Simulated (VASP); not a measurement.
# Si10PN16 (a cell with a defect) in VASP: electric field gradients with PBE

Aim: the electric field gradients of Si10PN16 (a cell with a defect) with PBE.

All numbers are computed with VASP 6.6.1; they aren't measurements. Logs are shortened: lines on timing, memory, paths and dates and some standing lists are left out, and cuts for length are marked.

### 1 The cell of the first run

The cell holds a defect, 27 atoms: a = 7.663 Å, b = 7.663 Å, c = 5.852 Å, α = 90.00°, β = 90.00°, γ = 120.00°.

### 2 Electric field gradients, PBE, collinear spin

INCAR reads:

```
  PREC = Accurate
  ENCUT = 520
  EDIFF = 1E-8
  ISMEAR = -1
  SIGMA = 0.01
  LREAL = F
  LASPH = T
  NELM = 200
  ALGO = Normal
  ISIF = 2
  LWAVE = F
  LCHARG = F
  ISPIN = 2
  MAGMOM = 0 0 0 0 0 0 0 0 0 0 0 -0.07 0.06 0 0.01 0.01 0.2 0 0.01 -0.07 0.58 0.05 -0.34 -0.01 0.23 0.03 0
  LORBIT = 11
  NUPDOWN = 1.0
  GGA = PE
  LEFG = T
  NBANDS = 86
  GGA_COMPAT = F
```

KPOINTS reads:

```
Automatic mesh
0
Gamma
  2 2 2
  0.5 0.5 0.5
```

POSCAR reads:

```
Si10PN16
1.0
    7.6633883346      0.0000000000      0.0000000000
   -3.8316941673      6.6366889768      0.0000000000
    0.0000000000      0.0000000000      5.8522779955
Si P N
10 1 16
Direct
    0.2275252473      0.8257902998      0.3753913216
    0.8172277892      0.5933658996      0.1260602791
    0.1730439753      0.4009074072      0.3655596880
    0.5892142068      0.7680629187      0.3724803966
    0.7629744671      0.1717994811      0.1240324470
    0.2289746143      0.8250430548      0.8732812249
    0.8251715154      0.6022190952      0.6244073671
    0.1757417437      0.3987165055      0.8769253825
    0.5895564060      0.7669153572      0.8736035937
    0.7722000264      0.1714031586      0.6251011877
    0.3994544036      0.2259905972      0.1251343121
    0.3285035856      0.6654684689      0.3651831413
    0.6534367504      0.3268746044      0.1343664353
    0.9646309515      0.6748308873      0.3702680114
    0.3043229063      0.9753132804      0.1244185417
    0.6674200000      0.7029538723      0.1236332413
    0.3267952552      0.3029664186      0.3385377866
    0.0203117856      0.3368348976      0.1196173565
    0.6989138400      0.0301862233      0.3738641388
    0.3288286344      0.6634324155      0.8790796763
    0.6909935733      0.3440320468      0.6469836398
    0.9644954270      0.6746334211      0.8800666666
    0.3076454104      0.9544892687      0.6245783987
    0.6662817195      0.7028350792      0.6223158439
    0.3342567248      0.3027266115      0.9047124194
    0.0390639514      0.3192370625      0.6219663286
    0.6991549224      0.0282075227      0.8753515842
```

Potentials or basis: VASP PAW PBE potentials, release 64 (Si, P, N).

Started as:

```
cat potpaw_PBE.64/Si/POTCAR potpaw_PBE.64/P/POTCAR potpaw_PBE.64/N/POTCAR > POTCAR
mpirun -np 1 vasp_std > vasp.out
```

OUTCAR:

```text
PREC = Accurate
   ENCUT = 520
   EDIFF = 1E-8
   ISMEAR = -1
   LREAL = F
   LASPH = T
   NELM = 200
   ISIF = 2
   ISPIN = 2
   LORBIT = 11
   NUPDOWN = 1.0
   GGA = PE

 ion  position               nearest neighbor table
   1  0.228  0.826  0.375-  23 1.69  12 1.75  14 1.75  15 1.77   6 2.91   6 2.94   4 3.02  11 3.04
                             7 3.05   3 3.07   2 3.10
   2  0.817  0.593  0.126-  16 1.73  14 1.73  22 1.74  13 1.78   7 2.92   7 2.94  11 3.03   4 3.04
                             5 3.04   9 3.05   1 3.10   6 3.11
   3  0.173  0.401  0.366-  17 1.69  26 1.75  18 1.76  12 1.76   8 2.86   8 2.99  11 3.02   4 3.02
                             1 3.07  10 3.07   5 3.07
   4  0.589  0.768  0.372-  16 1.74  24 1.74  12 1.74  19 1.75   9 2.92   9 2.93   1 3.02   3 3.02
                             2 3.04   5 3.06   7 3.06  10 3.06
   5  0.763  0.172  0.124-  18 1.73  19 1.74  27 1.74  13 1.77  10 2.92  10 2.93  11 3.01   2 3.04
                             4 3.06   9 3.07   3 3.07   8 3.10
   6  0.229  0.825  0.873-  23 1.69  20 1.75  22 1.76  15 1.78   1 2.91   1 2.94   9 3.01  11 3.05
                             7 3.05   8 3.08   2 3.11
   7  0.825  0.602  0.624-  21 1.72  24 1.74  14 1.75  22 1.76   2 2.92   2 2.94   9 3.04   1 3.05
                             6 3.05   4 3.06  10 3.12
   8  0.176  0.399  0.877-  25 1.71  26 1.75  18 1.76  20 1.76   3 2.86   3 2.99  11 3.01   9 3.01
                            10 3.06   6 3.08   5 3.10
   9  0.590  0.767  0.874-  16 1.74  27 1.74  20 1.74  24 1.74   4 2.92   4 2.93   6 3.01   8 3.01
[... 7 lines left out ...]
  14  0.965  0.675  0.370-   2 1.73   1 1.75   7 1.75
  15  0.304  0.975  0.124-  11 1.68   1 1.77   6 1.78
  16  0.667  0.703  0.124-   2 1.73   4 1.74   9 1.74
  17  0.327  0.303  0.339-  11 1.60   3 1.69
  18  0.020  0.337  0.120-   5 1.73   8 1.76   3 1.76
  19  0.699  0.030  0.374-   5 1.74  10 1.74   4 1.75
  20  0.329  0.663  0.879-   9 1.74   6 1.75   8 1.76
  21  0.691  0.344  0.647-   7 1.72  10 1.73
  22  0.964  0.675  0.880-   2 1.74   7 1.76   6 1.76
  23  0.308  0.954  0.625-   6 1.69   1 1.69
  24  0.666  0.703  0.622-   7 1.74   4 1.74   9 1.74
  25  0.334  0.303  0.905-  11 1.60   8 1.71
  26  0.039  0.319  0.622-   3 1.75   8 1.75  10 1.77
  27  0.699  0.028  0.875-   5 1.74   9 1.74  10 1.75

  LATTYP: Found a hexagonal cell.
 ALAT       =     7.6633883346
 C/A-ratio  =     0.7636671587

  Lattice vectors:

 A1 = (   7.6633883346,   0.0000000000,   0.0000000000)
 A2 = (  -3.8316941673,   6.6366889768,   0.0000000000)
 A3 = (   0.0000000000,   0.0000000000,   5.8522779955)

Analysis of symmetry for initial positions (statically):
=====================================================================
 Subroutine PRICEL returns:
 Original cell was already a primitive cell.
[... 2104 lines left out ...]
      3.98914      3.93798      0.73774        -0.065931     -0.033165     -0.044078
     -0.21005      2.66070      2.13936        -0.091905      0.079589      0.020536
      1.57240      5.09739      2.17986         0.048742     -0.050409      0.024862
      5.18869      1.14018      0.72587         0.125168      0.129856     -0.026103
     -1.40659      5.47555      5.11068        -0.066884     -0.065015     -0.020148
[... 19 lines left out ...]
     -0.92386      2.11868      3.63992        -0.037628     -0.095743      0.086290
      5.24981      0.18720      5.12280        -0.010470      0.060889      0.033320
 -----------------------------------------------------------------------------------
    total drift:                               -0.000639      0.000506     -0.000240

  FREE ENERGIE OF THE ION-ELECTRON SYSTEM (eV)
  ---------------------------------------------------
  free  energy   TOTEN  =      -212.7350074006 eV

  energy  without entropy=     -212.7350039211  energy(sigma->0) =     -212.73500566

 Electric field gradients (V/A^2)
---------------------------------------------------------------------
 ion       V_xx      V_yy      V_zz      V_xy      V_xz      V_yz
---------------------------------------------------------------------
   1       7.265    10.285   -17.549     2.678    -2.553   -14.777
   2      -1.037     7.149    -6.112    -1.504    -1.595     0.702
   3      -2.489     4.163    -1.675     7.002     8.348     0.065
   4      -3.396     8.693    -5.297    -5.841    -1.172    -1.156
   5       2.958     2.641    -5.598    -3.735     2.382    -0.331
   6       8.666     9.327   -17.992     4.825     3.084    15.264
[... 19 lines left out ...]
  26       0.770   -24.627    23.857    25.849     0.251    -0.693
  27     -48.116    20.629    27.487    -1.917    -5.281    -0.121
---------------------------------------------------------------------

 Electric field gradients after diagonalization (V/A^2)
 (convention: |V_zz| > |V_xx| > |V_yy|)
----------------------------------------------------------------------
 ion       V_xx      V_yy      V_zz     asymmetry (V_yy - V_xx)/ V_zz
----------------------------------------------------------------------
   1      17.813     6.172   -23.985       0.485
   2      -6.576    -0.911     7.487       0.757
   3      10.714     1.409   -12.123       0.768
   4      -7.074    -4.005    11.078       0.277
   5      -6.268    -0.581     6.849       0.830
   6      19.201     5.638   -24.838       0.546
[... 19 lines left out ...]
  26      23.869    16.868   -40.736       0.172
  27      27.854    20.682   -48.536       0.148
----------------------------------------------------------------------

           NMR quadrupolar parameters

 Cq : quadrupolar parameter    Cq=e*Q*V_zz/h
 eta: asymmetry parameters     (V_yy - V_xx)/ V_zz
 Q  : nuclear electric quadrupole moment in mb (millibarn)
----------------------------------------------------------------------
 ion       Cq(MHz)       eta       Q (mb)
----------------------------------------------------------------------
   1      -0.058       0.485       1.000
   2       0.018       0.757       1.000
   3      -0.029       0.768       1.000
   4       0.027       0.277       1.000
   5       0.017       0.830       1.000
   6      -0.060       0.546       1.000
[... 19 lines left out ...]
  26      -0.099       0.172       1.000
  27      -0.117       0.148       1.000
----------------------------------------------------------------------

 total charge

# of ion       s       p       d       tot
------------------------------------------
    1        0.676   0.969   0.000   1.645
    2        0.673   0.958   0.000   1.631
    3        0.672   0.962   0.000   1.634
    4        0.674   0.963   0.000   1.637
    5        0.674   0.962   0.000   1.637
    6        0.675   0.964   0.000   1.639
[... 19 lines left out ...]
   26        1.223   2.684   0.000   3.906
   27        1.221   2.716   0.000   3.936
--------------------------------------------------
tot         27.372  53.707   0.000  81.080

 magnetization (x)

# of ion       s       p       d       tot
------------------------------------------
    1        0.002   0.004   0.000   0.007
    2        0.000   0.000   0.000   0.000
    3        0.000   0.002   0.000   0.002
    4        0.000   0.001   0.000   0.001
    5       -0.000  -0.001   0.000  -0.001
    6        0.002   0.005   0.000   0.007
[... 19 lines left out ...]
   26        0.001   0.032   0.000   0.033
   27        0.000   0.003   0.000   0.003
--------------------------------------------------
tot          0.031   0.669   0.000   0.700
```

OSZICAR:

```text
N       E                     dE             d eps       ncg     rms          rms(c)
DAV:   1     0.594139278847E+03    0.59414E+03   -0.61531E+04  4144   0.134E+03
DAV:   2    -0.188143008214E+03   -0.78228E+03   -0.75389E+03  5238   0.289E+02
DAV:   3    -0.239658156206E+03   -0.51515E+02   -0.50985E+02  5048   0.769E+01
[... 21 lines left out ...]
DAV:  25    -0.212735007211E+03   -0.38451E-06   -0.31049E-06  4648   0.487E-03    0.426E-03
DAV:  26    -0.212735007318E+03   -0.10692E-06   -0.84602E-07  5120   0.282E-03    0.218E-03
DAV:  27    -0.212735007371E+03   -0.52696E-07   -0.30624E-07  5136   0.184E-03    0.109E-03
DAV:  28    -0.212735007397E+03   -0.25826E-07   -0.86382E-08  4496   0.987E-04    0.519E-04
DAV:  29    -0.212735007401E+03   -0.38272E-08   -0.11297E-08  3336   0.416E-04
   1 F= -.21273501E+03 E0= -.21273501E+03  d E =-.347948E-05  mag=     1.0000
```

stdout:

```text
POSCAR found type information on POSCAR SiP N
 POSCAR found :  3 types and      27 ions
 scaLAPACK will be used
 -----------------------------------------------------------------------------
[... 19 lines left out ...]
     0.0000487     0.0550406     1.2751015     1.4592830     0.3749719     0.0884098
     0.0000670     0.0550406     1.2751015     1.4592830     0.3749719     0.0884098
     0.0000923     0.0550406     1.2751015     1.4592830     0.3749719     0.0884098
[... 100 lines left out ...]
     0.0000353   -12.9940846     1.8491946     3.9164749    -2.8448122    -6.9114187
     0.0000487   -12.9940711     1.8491929     3.9164713    -2.8448095    -6.9114116
     0.0000670   -12.9940486     1.8491901     3.9164653    -2.8448049    -6.9113998
     0.0000923   -12.9940114     1.8491853     3.
```

It took 55 min on 1 thread of Intel Xeon 8259CL, shared host; peak memory 0.8 GiB.

Results:

| Item | Value |
| --- | --- |
| Free energy | -212.7350 eV |
| Pressure | 0.2 GPa |
| Largest force | 0.415 eV/Å |
| Net moment | 1.00 μB per cell |
| Site moments | Si +0.01, +0.00, -0.00, -0.01 (each value once); P -0.01; N -0.07, +0.05, -0.00, +0.01, +0.22, +0.00, -0.06, +0.55, +0.04, -0.34, -0.01, +0.25, +0.03 (each value once) μB |
| Largest electric field gradient by atom | Si -24.0, +7.5, -12.1, +11.1, +6.8, -24.8, -18.4, -10.5, +10.5, +18.3; P +25.9; N -31.7, -46.2, -47.5, -59.3, -50.8, -57.2, -48.0, -47.9, -31.6, +82.8, -42.5, +62.7, -49.0, -61.7, -40.7, -48.5 V/Å² |
| Valence electrons inside the program's atomic spheres | Si 1.65, 1.63, 1.64, 1.62 (each value once); P 2.41; N 3.92, 3.91, 3.93, 3.95, 3.86, 3.94, 3.74, 3.77, 3.83 (each value once) |

Forces on the atoms (eV/Å):
```
Si  -0.059 -0.065  0.062
Si  -0.066 -0.033 -0.044
Si  -0.092  0.080  0.021
Si   0.049 -0.050  0.025
Si   0.125  0.130 -0.026
Si  -0.067 -0.065 -0.020
Si   0.038 -0.212  0.033
Si   0.043 -0.022 -0.063
Si   0.074 -0.054  0.023
Si  -0.060  0.270 -0.019
P   -0.012  0.136  0.050
N   -0.020 -0.088  0.012
N   -0.098  0.023 -0.059
N    0.107  0.170  0.106
N    0.032 -0.087 -0.033
N   -0.026  0.012  0.018
N    0.346 -0.184 -0.137
N   -0.137 -0.136  0.139
N   -0.043  0.018  0.017
N   -0.039 -0.020  0.047
N    0.126  0.000 -0.160
N    0.063  0.065 -0.240
N   -0.039  0.034 -0.032
N   -0.037  0.046  0.017
N   -0.160  0.070  0.142
N   -0.038 -0.096  0.086
N   -0.010  0.061  0.033
```

Stress tensor (GPa, compression positive):
```
 1.14 -0.32  0.36
-0.32 -1.21 -0.60
 0.36 -0.60  0.65
```

Electric field gradients, principal values (V/Å²):
```
 atom    least   middle  greatest (by size)
 1 Si    6.172   17.813             -23.985
 2 Si   -0.911   -6.576               7.487
 3 Si    1.409   10.714             -12.123
 4 Si   -4.005   -7.074              11.078
 5 Si   -0.581   -6.268               6.849
 6 Si    5.638   19.201             -24.838
 7 Si    2.526   15.848             -18.373
 8 Si    1.304    9.161             -10.465
 9 Si   -4.695   -5.834              10.529
10 Si   -3.415  -14.904              18.319
 11 P  -10.310  -15.611              25.921
 12 N   15.405   16.313             -31.718
 13 N    7.944   38.283             -46.227
 14 N   22.418   25.038             -47.456
 15 N   13.378   45.883             -59.261
 16 N   22.201   28.623             -50.824
 17 N   12.629   44.575             -57.204
 18 N   19.948   28.076             -48.025
 19 N   19.827   28.033             -47.860
 20 N   13.854   17.721             -31.576
 21 N  -17.426  -65.385              82.811
 22 N   19.772   22.748             -42.520
 23 N   -7.929  -54.767              62.696
 24 N   21.769   27.278             -49.047
 25 N   14.612   47.114             -61.725
 26 N   16.868   23.869             -40.736
 27 N   20.682   27.854             -48.536
```

Caveat: the k points lie up to 0.54 Å⁻¹ apart; without QUAD_EFG the Cq values of the log hold for a quadrupole moment of 1 mb, not for the nuclei; the total moment is fixed, so each spin has its own Fermi level.
